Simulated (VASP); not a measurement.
# KCaCl3 (Pmmm) in VASP: notebook

The runs below take KCaCl3 through single point, with PBEsol.

Everything below comes from runs of VASP 6.6.1. Logs are shortened: lines on timing, memory, paths and dates and some standing lists are left out, and cuts for length are marked.

## 1. The cell of the first run

Symmetry: Pmmm, No. 47, orthorhombic system. The conventional cell has a = 5.226 Å, b = 5.306 Å, c = 5.385 Å, α = 90.00°, β = 90.00°, γ = 90.00°. K (site symmetry mmm) has 12 Cl at 3.72 to 3.78 Å and 8 Ca at 4.60 Å within 4.9 Å. Ca (site symmetry mmm) has 6 Cl at 2.61 to 2.69 Å within 3.4 Å. Within 3.8 Å of Cl (site symmetry mmm) lie 2 Ca at 2.69 Å and 4 K at 3.72 Å and 8 Cl at 3.75 to 3.78 Å. Within 3.4 Å of Cl (site symmetry mmm) lie 2 Ca at 2.61 Å. Cl (site symmetry mmm) has 2 Ca at 2.65 Å within 3.5 Å.

## 2. Single point, PBEsol (strain +0.0150 x Voigt [1, -1, 0, 0, 0, 0])

File INCAR:

```
PREC = Accurate
ENCUT = 520
EDIFF = 1E-7
ISMEAR = 0
SIGMA = 0.05
LREAL = False
LASPH = True
NELM = 80
ALGO = Normal
ISIF = 2
LWAVE = False
LCHARG = False
GGA = PS
NBANDS = 28
```

File KPOINTS:

```
Automatic mesh
0
Gamma
  4 4 4
```

File POSCAR:

```
KCaCl3
1.0
    5.3853517933      0.0000000000      0.0000000000
    0.0000000000      5.2261788339      0.0000000000
    0.0000000000      0.0000000000      5.3057653136
K Ca Cl
1 1 3
Direct
    0.0000000000      0.0000000000      0.0000000000
    0.5000000000      0.5000000000      0.5000000000
    0.0000000000      0.5000000000      0.5000000000
    0.5000000000      0.0000000000      0.5000000000
    0.5000000000      0.5000000000      0.0000000000
```

Potentials or basis: VASP PAW PBE potentials, release 64 (K_sv, Ca_sv, Cl).

Started as:

```bash
> cat potpaw_PBE.64/K_sv/POTCAR potpaw_PBE.64/Ca_sv/POTCAR potpaw_PBE.64/Cl/POTCAR > POTCAR
> mpirun -np 1 vasp_std > vasp.out
```

OUTCAR:

```text
PREC = Accurate
   ENCUT = 520
   EDIFF = 1E-7
   ISMEAR = 0
   LREAL = False
   LASPH = True
   NELM = 80
   ISIF = 2
   GGA = PS

 ion  position               nearest neighbor table
   1  0.000  0.000  0.000-
   2  0.500  0.500  0.500-   4 2.61   4 2.61   5 2.65   5 2.65   3 2.69   3 2.69
   3  0.000  0.500  0.500-   2 2.69   2 2.69
   4  0.500  0.000  0.500-   2 2.61   2 2.61
   5  0.500  0.500  0.000-   2 2.65   2 2.65

  LATTYP: Found a simple orthorhombic cell.
 ALAT       =     5.2261788339
 B/A-ratio  =     1.0152284264
 C/A-ratio  =     1.0304568528

  Lattice vectors:

 A1 = (   0.0000000000,   5.2261788339,   0.0000000000)
 A2 = (   0.0000000000,   0.0000000000,   5.3057653136)
 A3 = (   5.3853517933,   0.0000000000,   0.0000000000)

Analysis of symmetry for initial positions (statically):
=====================================================================
 Subroutine PRICEL returns:
 Original cell was already a primitive cell.

 Routine SETGRP: Setting up the symmetry group for a
 simple orthorhombic supercell.

 Subroutine GETGRP returns: Found  8 space group operations
 (whereof  8 operations were pure point group operations)
 out of a pool of  8 trial point group operations.

The static configuration has the point symmetry D_2h.

Analysis of symmetry for dynamics (positions and initial velocities):
=====================================================================
 Subroutine PRICEL returns:
 Original cell was already a primitive cell.

 Routine SETGRP: Setting up the symmetry group for a
 simple orthorhombic supercell.

 Subroutine GETGRP returns: Found  8 space group operations
 (whereof  8 operations were pure point group operations)
 out of a pool of  8 trial point group operations.

The dynamic configuration has the point symmetry D_2h.

 Subroutine INISYM returns: Found  8 space group operations
 (whereof  8 operations are pure point group operations),
 and found     1 'primitive' translations

----------------------------------------------------------------------------------------

                                     Primitive cell

  volume of cell :     149.3298

  direct lattice vectors                    reciprocal lattice vectors
     5.385351793  0.000000000  0.000000000     0.185688891  0.000000000  0.000000000
     0.000000000  5.226178834  0.000000000     0.000000000  0.191344390  0.000000000
     0.000000000  0.000000000  5.305765314     0.000000000  0.000000000  0.188474224

  length of vectors
     5.385351793  5.226178834  5.305765314     0.185688891  0.191344390  0.188474224

  position of ions in fractional coordinates (direct lattice)
     0.000000000  0.000000000  0.000000000
     0.500000000  0.500000000  0.500000000
     0.000000000  0.500000000  0.500000000
     0.500000000  0.000000000  0.500000000
     0.500000000  0.500000000  0.000000000

  ion indices of the primitive-cell ions
   primitive index   ion index
                 1           1
                 2           2
                 3           3
                 4           4
                 5           5

----------------------------------------------------------------------------------------

 KPOINTS: Automatic mesh

Automatic generation of k-mesh.
 Grid dimensions read from file:
 generate k-points for:    4    4    4

 Generating k-lattice:

  Cartesian coordinates                     Fractional coordinates (reciprocal lattice)
     0.046422223  0.000000000  0.000000000     0.250000000  0.000000000  0.000000000
     0.000000000  0.047836097  0.000000000     0.000000000  0.250000000  0.000000000
     0.000000000  0.000000000  0.047118556     0.000000000  0.000000000  0.250000000

  Length of vectors
     0.046422223  0.047836097  0.047118556

  Shift w.r.t. Gamma in fractional coordinates (k-lattice)
     0.000000000  0.000000000  0.000000000

 Subroutine IBZKPT returns following result:
 ===========================================

 Found     27 irreducible k-points:

 Following reciprocal coordinates:
            Coordinates               Weight
  0.000000  0.000000  0.000000      1.000000
  0.250000  0.000000  0.000000      2.000000
  0.500000  0.000000  0.000000      1.000000
  0.000000  0.250000  0.000000      2.000000
  0.250000  0.250000  0.000000      4.000000
  0.500000  0.250000  0.000000      2.000000
[... 16 lines left out ...]
  0.250000  0.250000  0.500000      4.000000
  0.500000  0.250000  0.500000      2.000000
 [... further k-points ...]
   k-points           NKPTS =     27   k-points in BZ     NKDIM =     27   number of bands    NBANDS=     28
   number of dos      NEDOS =    301   number of ions     NIONS =      5
   total plane-waves  NPLWV =  64000
   dimension x,y,z NGX =    40 NGY =   40 NGZ =   40
   dimension x,y,z NGXF=    80 NGYF=   80 NGZF=   80
   ions per type =               1   1   3
   NGX,Y,Z   is equivalent  to a cutoff of  12.35, 12.72, 12.53 a.u.
   NGXF,Y,Z  is equivalent  to a cutoff of  24.70, 25.45, 25.07 a.u.
 SYSTEM =  unknown system
   PREC   = accura    normal or accurate (medium, high low for compatibility)
   ISTART =      0    job   : 0-new  1-cont  2-samecut
   ICHARG =      2    charge: 1-file 2-atom 10-const
   ISPIN  =      1    spin polarized calculation?
   LNONCOLLINEAR =      F non collinear calculations
   LSORBIT =      F    spin-orbit coupling
   LASPH  =      T    aspherical Exc in radial PAW
   ENCUT  =  520.0 eV  38.22 Ry    6.18 a.u.  10.01  9.72  9.87*2*pi/ulx,y,z
   NELM   =     80;   NELMIN=  2; NELMDL= -5     # of ELM steps
   EDIFF  = 0.1E-06   stopping-criterion for ELM
   LREAL  =      F    real-space projection
   EDIFFG = 0.1E-05   stopping-criterion for IOM
   NSW    =      0    number of steps for IOM
   IBRION =     -1    ionic relax: 0-MD 1-quasi-New 2-CG
   NFREE  =      0    steps in history (QN), initial steepest desc. (CG)
   ISIF   =      2    stress and relaxation
   ISYM   =      2    0-nonsym 1-usesym 2-fastsym
   POTIM  = 0.5000    time-step for ionic-motion
   TEBEG  =    0.0;   TEEND  =   0.0 temperature during run
   PSTRESS=    0.0 pullay stress
   NELECT =      40.0000    total number of electrons
   NUPDOWN=      -1.0000    fix difference up-down
   EMIN   =  10.00;   EMAX   =-10.00  energy-range for DOS
   EFERMI =   0.00;   METHOD = LEGACY
   ISMEAR =     0;   SIGMA  =   0.05  broadening in eV -4-tet -1-fermi 0-gaus
   EFERMI_NEDOS =   21; number of points for ismear=-14 and -15
   IALGO  =     38    algorithm
   IMIX   =      4    mixing-type and parameters
     AMIX     =   0.40;   BMIX     =  1.00
     AMIX_MAG =   1.60;   BMIX_MAG =  1.00
  volume/ion in A,a.u.               =      29.87       201.55
  Fermi-wavevector in a.u.,A,eV,Ry     =   1.055308  1.994244 15.152477  1.113676
  Thomas-Fermi vector in A             =   2.190502
   LORBIT       =      0    0 simple, 1 ext, 2 COOP (PROOUT), +10 PAW based schemes
   GGA     = PS    functional components
   LHFCALC =     F    Hartree Fock is set to
   AEXX    =    0.0000 exact exchange contribution
   IVDW    =     0    specifies the selected vdW correction
   LEPSILON=     F    determine dielectric tensor
   LRPA    =     F    only Hartree local field effects (RPA)
 non-spin polarized calculation
 Gauss-broadening in eV      SIGMA  =   0.05
  energy-cutoff  :      520.00
  volume of cell :      149.33
 maximum number of plane-waves:      4052
   NGX = 21   NGY = 19   NGZ = 19

 number of electron      39.9999991 magnetization

 Free energy of the ion-electron system (eV)
  ---------------------------------------------------
  ext. energy  EPLUGINS =         0.00000000
  ---------------------------------------------------
  free energy    TOTEN  =       -20.21795427 eV

  energy without entropy =      -20.21795427  energy(sigma->0) =      -20.21795427

 E-fermi :  -0.6633     XC(G=0):  -7.9226

 val. band max:       -0.9106088394   @ k =   0.5000   0.5000   0.5000
 cond. band min:       3.8107521799   @ k =   0.0000   0.0000   0.0000
 fundamental gap:      4.7213610194
 Fermi energy:        -0.6632953772

 k-point     1 :       0.0000    0.0000    0.0000
  band No.  band energies     occupation
      1     -38.6310      2.00000
      2     -29.0516      2.00000
      3     -19.8158      2.00000
      4     -19.8023      2.00000
      5     -19.7923      2.00000
      6     -13.8873      2.00000
[... 20 lines left out ...]
     27       6.2531      0.00000
     28       6.2721      0.00000

 k-point     2 :       0.2500    0.0000    0.0000
  band No.  band energies     occupation
      1     -38.6308      2.00000
      2     -29.0515      2.00000
      3     -19.8155      2.00000
      4     -19.8135      2.00000
      5     -19.8020      2.00000
      6     -13.8444      2.00000
[... 20 lines left out ...]
     27       6.5306      0.00000
     28       6.6714      0.00000

 k-point     3 :       0.5000    0.0000    0.0000
  band No.  band energies     occupation
      1     -38.6307      2.00000
      2     -29.0515      2.00000
      3     -19.8343      2.00000
      4     -19.8153      2.00000
      5     -19.8018      2.00000
      6     -13.8119      2.00000
[... 20 lines left out ...]
     27       6.9448      0.00000
     28       7.1202      0.00000

 k-point     4 :       0.0000    0.2500    0.0000
  band No.  band energies     occupation
      1     -38.6308      2.00000
      2     -29.0515      2.00000
      3     -19.8480      2.00000
      4     -19.8019      2.00000
      5     -19.7920      2.00000
      6     -13.8042      2.00000
[... 20 lines left out ...]
     27       6.6076      0.00000
     28       6.6462      0.00000

 k-point     5 :       0.2500    0.2500    0.0000
  band No.  band energies     occupation
      1     -38.6306      2.00000
      2     -29.0514      2.00000
      3     -19.8477      2.00000
      4     -19.8131      2.00000
      5     -19.8017      2.00000
      6     -13.7490      2.00000
[... 20 lines left out ...]
     27       6.9210      0.00000
     28       7.2397      0.00000

 k-point     6 :       0.5000    0.2500    0.0000
  band No.  band energies     occupation
      1     -38.6305      2.00000
      2     -29.0513      2.00000
      3     -19.8475      2.00000
      4     -19.8339      2.00000
      5     -19.8015      2.00000
      6     -13.7050      2.00000
[... 463 lines left out ...]
      5     -19.8147      2.00000
      6     -13.6694      2.00000
[... 20 lines left out ...]
     27       7.1502      0.00000
     28       7.4798      0.00000

 k-point    22 :       0.0000    0.2500    0.5000
  band No.  band energies     occupation
      1     -38.6305      2.00000
      2     -29.0513      2.00000
      3     -19.8536      2.00000
      4     -19.8474      2.00000
      5     -19.7914      2.00000
      6     -13.6704      2.00000
[... 20 lines left out ...]
     27       7.5304      0.00000
     28       7.7065      0.00000

 k-point    23 :       0.2500    0.2500    0.5000
  band No.  band energies     occupation
      1     -38.6303      2.00000
      2     -29.0512      2.00000
      3     -19.8533      2.00000
      4     -19.8471      2.00000
      5     -19.8125      2.00000
      6     -13.6010      2.00000
[... 20 lines left out ...]
     27       7.5872      0.00000
     28       7.6553      0.00000

 k-point    24 :       0.5000    0.2500    0.5000
  band No.  band energies     occupation
      1     -38.6302      2.00000
      2     -29.0511      2.00000
      3     -19.8531      2.00000
      4     -19.8468      2.00000
      5     -19.8333      2.00000
      6     -13.5429      2.00000
[... 20 lines left out ...]
     27       7.0780      0.00000
     28       7.7175      0.00000

 [... further k-points ...]

------------------------ aborting loop because EDIFF is reached ----------------------------------------

  FORCE on cell =-STRESS in cart. coord.  units (eV):
  Direction    XX          YY          ZZ          XY          YZ          ZX
  --------------------------------------------------------------------------------------
  -------------------------------------------------------------------------------------
  Total       -0.6370423      0.8802513      0.0591153      0.0000000     -0.0000000      0.0000000
  in kB       -6.8349045      9.4443245      0.6342553      0.0000000     -0.0000000      0.0000000
  external PRESSURE =       1.0812251 kB  Pullay stress =       0.0000000 kB

 VOLUME and BASIS-vectors are now :
 -----------------------------------------------------------------------------
  energy-cutoff  :      520.00
  volume of cell :      149.33
      direct lattice vectors                 reciprocal lattice vectors
     5.385351793  0.000000000  0.000000000     0.185688891  0.000000000  0.000000000
     0.000000000  5.226178834  0.000000000     0.000000000  0.191344390  0.000000000
     0.000000000  0.000000000  5.305765314     0.000000000  0.000000000  0.188474224

 POSITION                                       TOTAL-FORCE (eV/Angst)
 -----------------------------------------------------------------------------------
      0.00000      0.00000      0.00000         0.000000      0.000000      0.000000
      2.69268      2.61309      2.65288         0.000000      0.000000      0.000000
      0.00000      2.61309      2.65288         0.000000      0.000000      0.000000
      2.69268      0.00000      2.65288         0.000000      0.000000      0.000000
      2.69268      2.61309      0.00000         0.000000      0.000000      0.000000
 -----------------------------------------------------------------------------------
    total drift:                                0.000000      0.000000     -0.000000

  FREE ENERGIE OF THE ION-ELECTRON SYSTEM (eV)
  ---------------------------------------------------
  free  energy   TOTEN  =       -20.2179542742 eV

  energy  without entropy=      -20.2179542742  energy(sigma->0) =      -20.21795427
```

It took 46 s on 1 thread of AMD EPYC 9R45 (Zen 5), shared host; peak memory 0.27 GiB.

Results:

* Free energy: -20.2180 eV
* Pressure: 0.1 GPa
* Band gap on the k mesh: 4.72 eV (least direct gap 5.02 eV)

Stress tensor (GPa, compression positive):
```
-0.68  0.00  0.00
 0.00  0.94  0.00
 0.00  0.00  0.06
```

Caveat: the cell differs from its parent crystal (strain +0.0150 x Voigt [1, -1, 0, 0, 0, 0]); the PAW data sets were made with another functional, which shifts forces and pressure a little. A k mesh can miss the band edges.

(Part 1 of 2 ends here.)
